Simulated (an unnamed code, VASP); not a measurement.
**Cross-check of GaN between VASP and the unnamed code**

Wanted: the spread between two codes on one cell, functional and k mesh. The cell is taken from a series of runs on this material, whose earlier steps may have relaxed, scaled, displaced or heated it; both programs get it as it stands.

Program: the unnamed code. Level of theory: plane waves, with VASP 6.6.1 beside it; PBE. Results are calculated unless marked as measured.

## Step 1: The structure

It takes space group I-4m2 (No. 119, tetragonal). Conventional cell: a = 3.184 Å, b = 3.184 Å, c = 4.595 Å, α = 90.00°, β = 90.00°, γ = 90.00°. Nearest to N lie 4 Ga at 1.96 Å. Nearest to Ga lie 4 N at 1.96 Å. Farther neighbours and most contacts between anions are not listed.

Structure file:

```xyz
2
Lattice="0.0000 2.2517 2.2977 2.2517 0.0000 2.2977 2.2517 2.2517 0.0000" Properties=species:S:1:pos:R:3 pbc="T T T"
N     1.1258    1.1258    1.1488
Ga    0.0000    0.0000    0.0000
```

## Step 2: VASP: zone-centre phonons, PBE

Second derivatives magnify differences that forces hide, and they need a tight electronic threshold.

Lines of VASP's logs that name or quote its potential files are left out.

INCAR

```
SYSTEM = GaN
PREC = Accurate
ENCUT = 600
EDIFF = 1E-08
NELM = 120
ISMEAR = 0
SIGMA = 0.01
LREAL = .FALSE.
ALGO = Normal
GGA = PE
NBANDS = 15
LORBIT = 11
LWAVE = .FALSE.
LCHARG = .FALSE.
ISIF = 2
IBRION = 8
LEPSILON = .TRUE.
LASPH = .TRUE.
GGA_COMPAT = .FALSE.
EFERMI = MIDGAP
KPAR = 2
```

POSCAR

```
GaN
1.0
    0.0000000000      2.2516699689      2.2976966101
    2.2516699689      0.0000000000      2.2976966101
    2.2516699689      2.2516699689      0.0000000000
N Ga
1 1
Direct
    0.2500000000      0.2500000000      0.2500000000
    0.0000000000      0.0000000000      0.0000000000
```

KPOINTS

```
Automatic mesh
0
Gamma
16 16 16
0 0 0
```

Potentials, in the order of the species: N and Ga_d (PBE family, release 64).

Run with:

```sh
> mpirun -np 2 vasp_std
```

Numbers of over 12 decimals in the logs are rounded to 6 here.

The program printed:

```text
[banner, memory and clock lines left out]
running    2 mpi-ranks, on    1 nodes
 distrk:  each k-point on    1 cores,    2 groups
 distr:  one band on    1 cores,    1 groups

 POSCAR found type information on POSCAR N Ga
 POSCAR found :  2 types and       2 ions
 LDA part: xc-table for (Slater+PW92), standard interpolation
 POSCAR, INCAR and KPOINTS ok, starting setup
 FFT: planning ... GRIDC
 FFT: planning ... GRID_SOFT
 FFT: planning ... GRID
 WAVECAR not read
 entering main loop
       N       E                     dE             d eps       ncg     rms          rms(c)
DAV:   1     0.908298928267E+02    0.90830E+02   -0.10285E+04 11562   0.233E+03
DAV:   2    -0.717161462523E+01   -0.98002E+02   -0.90875E+02 12104   0.361E+02
DAV:   3    -0.140288066095E+02   -0.68572E+01   -0.68228E+01 11716   0.826E+01
DAV:   4    -0.141226282628E+02   -0.93822E-01   -0.93791E-01 13454   0.104E+01
DAV:   5    -0.141238706911E+02   -0.12424E-02   -0.12424E-02 12392   0.108E+00    0.765E+00
DAV:   6    -0.121508896678E+02    0.19730E+01   -0.52125E+00 15764   0.423E+01    0.267E+00
DAV:   7    -0.121584458418E+02   -0.75562E-02   -0.32664E-01 11709   0.716E+00    0.174E+00
DAV:   8    -0.121552421330E+02    0.32037E-02   -0.63988E-02 11856   0.365E+00    0.785E-01
DAV:   9    -0.121509234643E+02    0.43187E-02   -0.16009E-02 15833   0.302E+00    0.203E-01
DAV:  10    -0.121512712766E+02   -0.34781E-03   -0.15409E-03 11997   0.584E-01    0.902E-02
DAV:  11    -0.121511961235E+02    0.75153E-04   -0.27308E-04 15558   0.276E-01    0.104E-02
DAV:  12    -0.121512024349E+02   -0.63114E-05   -0.28178E-05 12223   0.667E-02    0.876E-03
DAV:  13    -0.121512022890E+02    0.14582E-06   -0.14948E-06 13389   0.131E-02    0.222E-03
DAV:  14    -0.121512022269E+02    0.62147E-07   -0.67417E-08 13574   0.294E-03    0.565E-04
DAV:  15    -0.121512022194E+02    0.74556E-08   -0.42798E-09  9806   0.647E-04
   1 F= -.12151202E+02 E0= -.12151202E+02  d E =0.000000E+00
 Linear response reoptimize wavefunctions to high precision
DAV:   1    -0.121512022286E+02   -0.91427E-08   -0.39752E-10  8448   0.332E-04
DAV:   2    -0.121512022286E+02   -0.45475E-12   -0.13373E-10  6810   0.129E-04
 Linear response G [H, r] |phi>, progress :
  Direction:   1
       N       E                     dE             d eps       ncg     rms
 LRF_COMMUTATOR internal error: the vector H(1)-e(1) S(1) |phi(0)> is not orthog
 onal to |phi(0)> (-1.073403706748355E-004,3.380629109983602E-014)
 LRF_COMMUTATOR internal error: the vector H(1)-e(1) S(1) |phi(0)> is not orthog
 onal to |phi(0)> (1.076711807285191E-004,-2.650657471292561E-015)
 LRF_COMMUTATOR internal error: the vector H(1)-e(1) S(1) |phi(0)> is not orthog
 onal to |phi(0)> (1.194278262035813E-004,-1.141881728061733E-014)
 LRF_COMMUTATOR internal error: the vector H(1)-e(1) S(1) |phi(0)> is not orthog
 onal to |phi(0)> (1.226171779229734E-004,1.053671039308313E-014)
 LRF_COMMUTATOR internal error: the vector H(1)-e(1) S(1) |phi(0)> is not orthog
 onal to |phi(0)> (1.142699471735203E-004,-1.200428645375951E-015)
 LRF_COMMUTATOR internal error: the vector H(1)-e(1) S(1) |phi(0)> is not orthog
 onal to |phi(0)> (1.154266272175935E-004,1.868644128322217E-014)
 LRF_COMMUTATOR internal error: the vector H(1)-e(1) S(1) |phi(0)> is not orthog
 onal to |phi(0)> (1.078692045887730E-004,-8.222589276130066E-015)
 LRF_COMMUTATOR internal error: the vector H(1)-e(1) S(1) |phi(0)> is not orthog
 onal to |phi(0)> (-1.012022703781312E-004,-1.271205363195804E-014)
 LRF_COMMUTATOR internal error: the vector H(1)-e(1) S(1) |phi(0)> is not orthog
 onal to |phi(0)> (1.091002755282400E-004,1.007527394847330E-014)
 LRF_COMMUTATOR internal error: the vector H(1)-e(1) S(1) |phi(0)> is not orthog
 onal to |phi(0)> (1.160268673701947E-004,-1.659783421814609E-014)
 LRF_COMMUTATOR internal error: the vector H(1)-e(1) S(1) |phi(0)> is not orthog
 onal to |phi(0)> (1.628030107675409E-004,-4.281297538710760E-015)
 LRF_COMMUTATOR internal error: the vector H(1)-e(1) S(1) |phi(0)> is not orthog
 onal to |phi(0)> (1.511146815559271E-004,3.273076254473040E-014)
 LRF_COMMUTATOR internal error: the vector H(1)-e(1) S(1) |phi(0)> is not orthog
 onal to |phi(0)> (1.305746050723477E-004,2.432082313319484E-014)
 LRF_COMMUTATOR internal error: the vector H(1)-e(1) S(1) |phi(0)> is not orthog
 onal to |phi(0)> (1.082763746427517E-004,1.754152378907747E-014)
 LRF_COMMUTATOR internal error: the vector H(1)-e(1) S(1) |phi(0)> is not orthog
 onal to |phi(0)> (-1.031111050413536E-004,2.609024107869118E-015)
 LRF_COMMUTATOR internal error: the vector H(1)-e(1) S(1) |phi(0)> is not orthog
 onal to |phi(0)> (1.239164667814485E-004,1.165734175856414E-015)
 LRF_COMMUTATOR internal error: the vector H(1)-e(1) S(1) |phi(0)> is not orthog
 onal to |phi(0)> (-1.057733599468674E-004,1.304512053934559E-015)
 LRF_COMMUTATOR internal error: the vector H(1)-e(1) S(1) |phi(0)> is not orthog
 onal to |phi(0)> (1.528287501321168E-004,5.710709682915649E-015)
[...]
RMM:   2    -0.330380347740E+00   -0.27699E+00   -0.32570E-02 68050   0.154E+00    0.891E-01
RMM:   3    -0.330283928341E+00    0.96419E-04   -0.46664E-03 67683   0.564E-01    0.527E-01
RMM:   4    -0.349333428744E+00   -0.19050E-01   -0.38524E-03 66557   0.571E-01    0.413E-02
RMM:   5    -0.349596204857E+00   -0.26278E-03   -0.18862E-04 69711   0.125E-01    0.318E-02
[...]
RMM:   8    -0.352269153938E+00    0.19131E-04   -0.63483E-07 38696   0.501E-03    0.576E-04
RMM:   9    -0.352288735621E+00   -0.19582E-04   -0.65572E-08 39426   0.130E-03    0.156E-04
RMM:  10    -0.352285719526E+00    0.30161E-05   -0.44206E-08 39532   0.452E-04    0.605E-05
RMM:  11    -0.352284187674E+00    0.15319E-05   -0.96149E-09 35240   0.144E-04    0.208E-05
RMM:  12    -0.352284651055E+00   -0.46338E-06    0.28315E-09 17309   0.552E-05    0.273E-06
 change of polarisation eV/A/(eV/A) component  3 :     0.185     0.009     0.651
 dielectric tensor                  component  3 :     1.439     0.070     6.055
 Linear response DOF=           4
 Linear response progress:
  Degree of freedom:   1/  4
       N       E                     dE             d eps       ncg     rms          rms(c)
RMM:   1    -0.236210778682E+00   -0.23621E+00    0.13105E-01 78889   0.387E+00
RMM:   2    -0.230324134274E+00    0.58866E-02   -0.88408E-03 58349   0.103E+00    0.135E-01
RMM:   3    -0.231536301640E+00   -0.12122E-02   -0.13337E-03 64678   0.319E-01    0.681E-02
RMM:   4    -0.232914430546E+00   -0.13781E-02   -0.32289E-04 62437   0.132E-01    0.190E-02
RMM:   5    -0.233070250373E+00   -0.15582E-03   -0.16357E-05 66254   0.397E-02    0.401E-03
RMM:   6    -0.232984951336E+00    0.85299E-04   -0.11273E-06 62686   0.102E-02    0.166E-03
RMM:   7    -0.232960047013E+00    0.24904E-04   -0.74939E-08 66054   0.306E-03    0.880E-05
RMM:   8    -0.232961662005E+00   -0.16150E-05    0.10241E-08 64932   0.713E-04    0.416E-05
RMM:   9    -0.232961320165E+00    0.34184E-06    0.18703E-08 65858   0.239E-04    0.559E-06
RMM:  10    -0.232961273749E+00    0.46415E-07    0.19533E-08 66501   0.925E-05    0.354E-06
RMM:  11    -0.232961317695E+00   -0.43945E-07    0.21274E-08 66463   0.517E-05    0.457E-07
RMM:  12    -0.232961320546E+00   -0.28510E-08    0.21051E-08 58970   0.382E-05    0.380E-07
 first order change of Fermi-energy   0.96659E-04
 force on displaced ion       1 direction 1 : -11.527  -0.000  -0.000
 Born effective charge ion    1 direction 1 :  -2.664   0.000   0.000
 Linear response progress:
  Degree of freedom:   2/  4
       N       E                     dE             d eps       ncg     rms          rms(c)
RMM:   1    -0.236004051852E+00   -0.23600E+00    0.13583E-01 43811   0.391E+00
RMM:   2    -0.230199310479E+00    0.58047E-02   -0.89696E-03 32873   0.103E+00    0.136E-01
RMM:   3    -0.231396741229E+00   -0.11974E-02   -0.13264E-03 36475   0.316E-01    0.684E-02
RMM:   4    -0.232774341143E+00   -0.13776E-02   -0.33558E-04 35227   0.134E-01    0.189E-02
RMM:   5    -0.232917687953E+00   -0.14335E-03   -0.16254E-05 37551   0.398E-02    0.382E-03
RMM:   6    -0.232836939831E+00    0.80748E-04   -0.11780E-06 35545   0.101E-02    0.160E-03
RMM:   7    -0.232812752079E+00    0.24188E-04   -0.10540E-07 37330   0.301E-03    0.973E-05
RMM:   8    -0.232814573952E+00   -0.18219E-05   -0.95087E-09 36571   0.707E-04    0.433E-05
RMM:   9    -0.232814259823E+00    0.31413E-06   -0.35641E-09 37299   0.233E-04    0.779E-06
RMM:  10    -0.232814180411E+00    0.79411E-07   -0.24330E-09 37466   0.872E-05    0.376E-06
RMM:  11    -0.232814220432E+00   -0.40021E-07   -0.25545E-09 37607   0.443E-05    0.827E-07
RMM:  12    -0.232814231732E+00   -0.11300E-07   -0.25712E-09 35303   0.308E-05    0.318E-07
RMM:  13    -0.232814230902E+00    0.83041E-09   -0.25206E-09 26234   0.266E-05    0.204E-07
 first order change of Fermi-energy   0.97583E+00
 force on displaced ion       1 direction 3 :   0.000   0.000 -11.772
 Born effective charge ion    1 direction 3 :   0.000   0.000  -2.703
 Linear response progress:
  Degree of freedom:   3/  4
       N       E                     dE             d eps       ncg     rms          rms(c)
RMM:   1    -0.160687716066E+00   -0.16069E+00    0.22468E-01 42066   0.878E+00
RMM:   2    -0.159119262204E+00    0.15685E-02   -0.32651E-02 64832   0.168E+00    0.526E-02
RMM:   3    -0.159274116152E+00   -0.15485E-03   -0.23331E-03 65606   0.403E-01    0.325E-02
RMM:   4    -0.158869691350E+00    0.40442E-03   -0.17890E-04 68611   0.122E-01    0.347E-03
RMM:   5    -0.158876909089E+00   -0.72177E-05   -0.15417E-05 71174   0.362E-02    0.216E-03
RMM:   6    -0.158880170813E+00   -0.32617E-05   -0.15050E-06 69783   0.123E-02    0.390E-04
RMM:   7    -0.158880573670E+00   -0.40286E-06   -0.34127E-07 72546   0.428E-03    0.339E-04
RMM:   8    -0.158881965884E+00   -0.13922E-05    0.73207E-08 68860   0.168E-03    0.535E-05
RMM:   9    -0.158882106560E+00   -0.14068E-06    0.39912E-09 72511   0.623E-04    0.223E-05
RMM:  10    -0.158882237082E+00   -0.13052E-06   -0.36933E-09 71665   0.264E-04    0.301E-06
RMM:  11    -0.158882241846E+00   -0.47636E-08    0.53929E-08 71764   0.118E-04    0.232E-06
 first order change of Fermi-energy  -0.25433E-04
 force on displaced ion       2 direction 1 : -11.527  -0.000   0.000
 Born effective charge ion    2 direction 1 :   2.664   0.000   0.000
 Linear response progress:
  Degree of freedom:   4/  4
       N       E                     dE             d eps       ncg     rms          rms(c)
RMM:   1    -0.161099713300E+00   -0.16110E+00    0.20791E-01 23777   0.869E+00
RMM:   2    -0.159299397354E+00    0.18003E-02   -0.31847E-02 36294   0.165E+00    0.531E-02
RMM:   3    -0.159454246040E+00   -0.15485E-03   -0.24701E-03 36966   0.404E-01    0.329E-02
RMM:   4    -0.159054324641E+00    0.39992E-03   -0.18831E-04 38406   0.121E-01    0.357E-03
RMM:   5    -0.159062956817E+00   -0.86322E-05   -0.13900E-05 40141   0.354E-02    0.221E-03
RMM:   6    -0.159066313353E+00   -0.33565E-05   -0.15664E-06 39097   0.119E-02    0.400E-04
RMM:   7    -0.159066725817E+00   -0.41246E-06   -0.26801E-07 40753   0.411E-03    0.343E-04
RMM:   8    -0.159068236826E+00   -0.15110E-05   -0.50976E-08 38542   0.162E-03    0.488E-05
RMM:   9    -0.159068378891E+00   -0.14207E-06   -0.75974E-09 40807   0.590E-04    0.195E-05
RMM:  10    -0.159068475659E+00   -0.96768E-07   -0.12565E-08 40121   0.243E-04    0.320E-06
RMM:  11    -0.159068485758E+00   -0.10099E-07   -0.34534E-09 40214   0.106E-04    0.235E-06
RMM:  12    -0.159068473698E+00    0.12059E-07   -0.42833E-08 39339   0.593E-05    0.568E-07
RMM:  13    -0.159068473328E+00    0.37026E-09   -0.87736E-09 37321   0.398E-05    0.339E-07
 first order change of Fermi-energy  -0.97450E+00
 force on displaced ion       2 direction 3 :  -0.000  -0.000 -11.771
 Born effective charge ion    2 direction 3 :   0.000   0.000   2.703
 Born effective charges drift removed
 Linear response finished
```

From OUTCAR (step 2):

```text
ion  position               nearest neighbor table
   1  0.250  0.250  0.250-   2 1.96   2 1.96   2 1.96   2 1.96
   2  0.000  0.000  0.000-   1 1.96   1 1.96   1 1.96   1 1.96

  LATTYP: Found a body centered tetragonal cell.
 ALAT       =     3.1843422080
 C/A-ratio  =     1.4431216622

 Subroutine GETGRP returns: Found  8 space group operations
 (whereof  8 operations were pure point group operations)

The static configuration has the point symmetry D_2d.

 Found    349 irreducible k-points:

   k-points           NKPTS =    349   k-points in BZ     NKDIM =    349   number of bands    NBANDS=     15

   dimension x,y,z NGX =    28 NGY =   28 NGZ =   28
   dimension x,y,z NGXF=    56 NGYF=   56 NGZF=   56

   ENCUT  =  600.0 eV  44.10 Ry    6.64 a.u.   6.43  6.43  6.36*2*pi/ulx,y,z

   NELECT =      18.0000    total number of electrons

 k-points in reciprocal lattice and weights: Automatic mesh
   0.00000000  0.00000000  0.00000000       0.000
   0.06250000 -0.00000000  0.00000000       0.002
   0.12500000 -0.00000000  0.00000000       0.002
   0.18750000 -0.00000000  0.00000000       0.002
   0.25000000 -0.00000000  0.00000000       0.002
   0.31250000  0.00000000  0.00000000       0.002
   0.37500000 -0.00000000  0.00000000       0.002
   0.43750000 -0.00000000  0.00000000       0.002
   0.50000000 -0.00000000  0.00000000       0.001
[...]
-0.31250000  0.18750000  0.50000000       0.001
  -0.25000000  0.25000000  0.50000000       0.000

 average (electrostatic) potential at core
       1 -62.2618       2 -63.7175

  Total        0.3598257      0.3598257     -0.0163009      0.0000000     -0.0000000      0.0000000
  in kB       24.7440435     24.7440435     -1.1209566      0.0000000     -0.0000000      0.0000000
  external PRESSURE =      16.1223768 kB  Pullay stress =       0.0000000 kB

  energy-cutoff  :      600.00
  volume of cell :       23.30
      direct lattice vectors                 reciprocal lattice vectors
     0.000000000  2.251669969  2.297696610    -0.222057409  0.222057409  0.217609234
     2.251669969  0.000000000  2.297696610     0.222057409 -0.222057409  0.217609234
     2.251669969  2.251669969  0.000000000     0.222057409  0.222057409 -0.217609234

 POSITION                                       TOTAL-FORCE (eV/Angst)
 -----------------------------------------------------------------------------------
      1.12583      1.12583      1.14885        -0.000000     -0.000000      0.000000
      0.00000      0.00000      0.00000         0.000000      0.000000     -0.000000
 -----------------------------------------------------------------------------------
    total drift:                               -0.000000     -0.000000      0.000001

 MACROSCOPIC STATIC DIELECTRIC TENSOR (including local field effects in DFT)
 ------------------------------------------------------
           6.027907     0.000000     0.000000
           0.000000     6.027907    -0.000000
           0.000000    -0.000000     6.055404
 ------------------------------------------------------

 PIEZOELECTRIC TENSOR (including local field effects)  for field in x, y, z        (C/m^2)
          XX          YY          ZZ          XY          YZ          ZX
  --------------------------------------------------------------------------------
  x     0.00000     0.00000     0.00000     0.00000    -1.03947     0.00000
  y     0.00000     0.00000     0.00000     0.00000     0.00000    -1.03947
  z     0.00000     0.00000     0.00000    -1.01739     0.00000     0.00000

 BORN EFFECTIVE CHARGES (including local field effects) (in |e|, cummulative output)
 ---------------------------------------------------------------------------------
 ion    1
    1    -2.66375     0.00000     0.00000
    2     0.00000    -2.66375     0.00000
    3     0.00000     0.00000    -2.70282
 ion    2
    1     2.66375     0.00000     0.00000
    2     0.00000     2.66375     0.00000
    3     0.00000     0.00000     2.70282

 Eigenvectors and eigenvalues of the dynamical matrix
 ----------------------------------------------------

   1 f  =   15.708385 THz    98.698692 2PiTHz  523.975316 cm-1    64.964630 meV
             X         Y         Z           dx          dy          dz
      1.125835  1.125835  1.148848     0.000000    0.000000    0.912570
      0.000000  0.000000  0.000000     0.000000    0.000000   -0.408920

   2 f  =   15.544123 THz    97.666603 2PiTHz  518.496119 cm-1    64.285297 meV
             X         Y         Z           dx          dy          dz
      1.125835  1.125835  1.148848     0.912563    0.000000    0.000000
      0.000000  0.000000  0.000000    -0.408937    0.000000    0.000000

   3 f  =   15.544123 THz    97.666603 2PiTHz  518.496119 cm-1    64.285297 meV
             X         Y         Z           dx          dy          dz
      1.125835  1.125835  1.148848     0.000000    0.912563    0.000000
      0.000000  0.000000  0.000000     0.000000   -0.408937    0.000000

   4 f/i=    0.000026 THz     0.000166 2PiTHz    0.000879 cm-1     0.000109 meV
             X         Y         Z           dx          dy          dz
      1.125835  1.125835  1.148848    -0.408937    0.000000    0.000000
      0.000000  0.000000  0.000000    -0.912563    0.000000    0.000000

   5 f/i=    0.000026 THz     0.000166 2PiTHz    0.000879 cm-1     0.000109 meV
             X         Y         Z           dx          dy          dz
      1.125835  1.125835  1.148848     0.000000   -0.408937    0.000000
      0.000000  0.000000  0.000000     0.000000   -0.912563    0.000000

   6 f/i=    0.000263 THz     0.001655 2PiTHz    0.008788 cm-1     0.001090 meV
             X         Y         Z           dx          dy          dz
      1.125835  1.125835  1.148848     0.000000    0.000000   -0.408920
      0.000000  0.000000  0.000000     0.000000    0.000000   -0.912570

 MACROSCOPIC STATIC DIELECTRIC TENSOR IONIC CONTRIBUTION
 ------------------------------------------------------
           4.780832    -0.000000    -0.000000
          -0.000000     4.780832    -0.000000
          -0.000000    -0.000000     4.819847
 ------------------------------------------------------

 ELASTIC MODULI CONTR FROM IONIC RELAXATION (kBar)
 Direction    XX          YY          ZZ          XY          YZ          ZX
 --------------------------------------------------------------------------------
 XX           0.0000      0.0000      0.0000      0.0000      0.0000      0.0000
 YY           0.0000      0.0000      0.0000      0.0000      0.0000      0.0000
 ZZ           0.0000      0.0000      0.0000      0.0000      0.0000      0.0000
 XY           0.0000      0.0000      0.0000   -318.9218      0.0000     -0.0000
 YZ           0.0000      0.0000      0.0000      0.0000   -309.7173      0.0000
 ZX           0.0000      0.0000      0.0000     -0.0000      0.0000   -295.5448
 --------------------------------------------------------------------------------

 PIEZOELECTRIC TENSOR IONIC CONTR  for field in x, y, z        (C/m^2)
          XX          YY          ZZ          XY          YZ          ZX
  --------------------------------------------------------------------------------
  x     0.00000     0.00000     0.00000    -0.00000     1.14500    -0.00000
  y     0.00000     0.00000     0.00000    -0.00000    -0.00000     1.11850
  z     0.00000     0.00000     0.00000     1.16662    -0.00000     0.00000
```

[end of part 1 of 2]

[Lines on the potential files, build, host, timing and source positions are cut from VASP's logs without a mark.]

[Logs are printed without paths, hosts, clocks, repeated set-up lines and the standing remarks that a program may print on its own settings, such as how far it seeks lower states.]

[Hosts, paths, dates, database ids (printed as entryN), source tags and the programs' standing remarks are cut or masked in the printed files.]

[VASP runs that did not converge can be left out without a line of their own.]
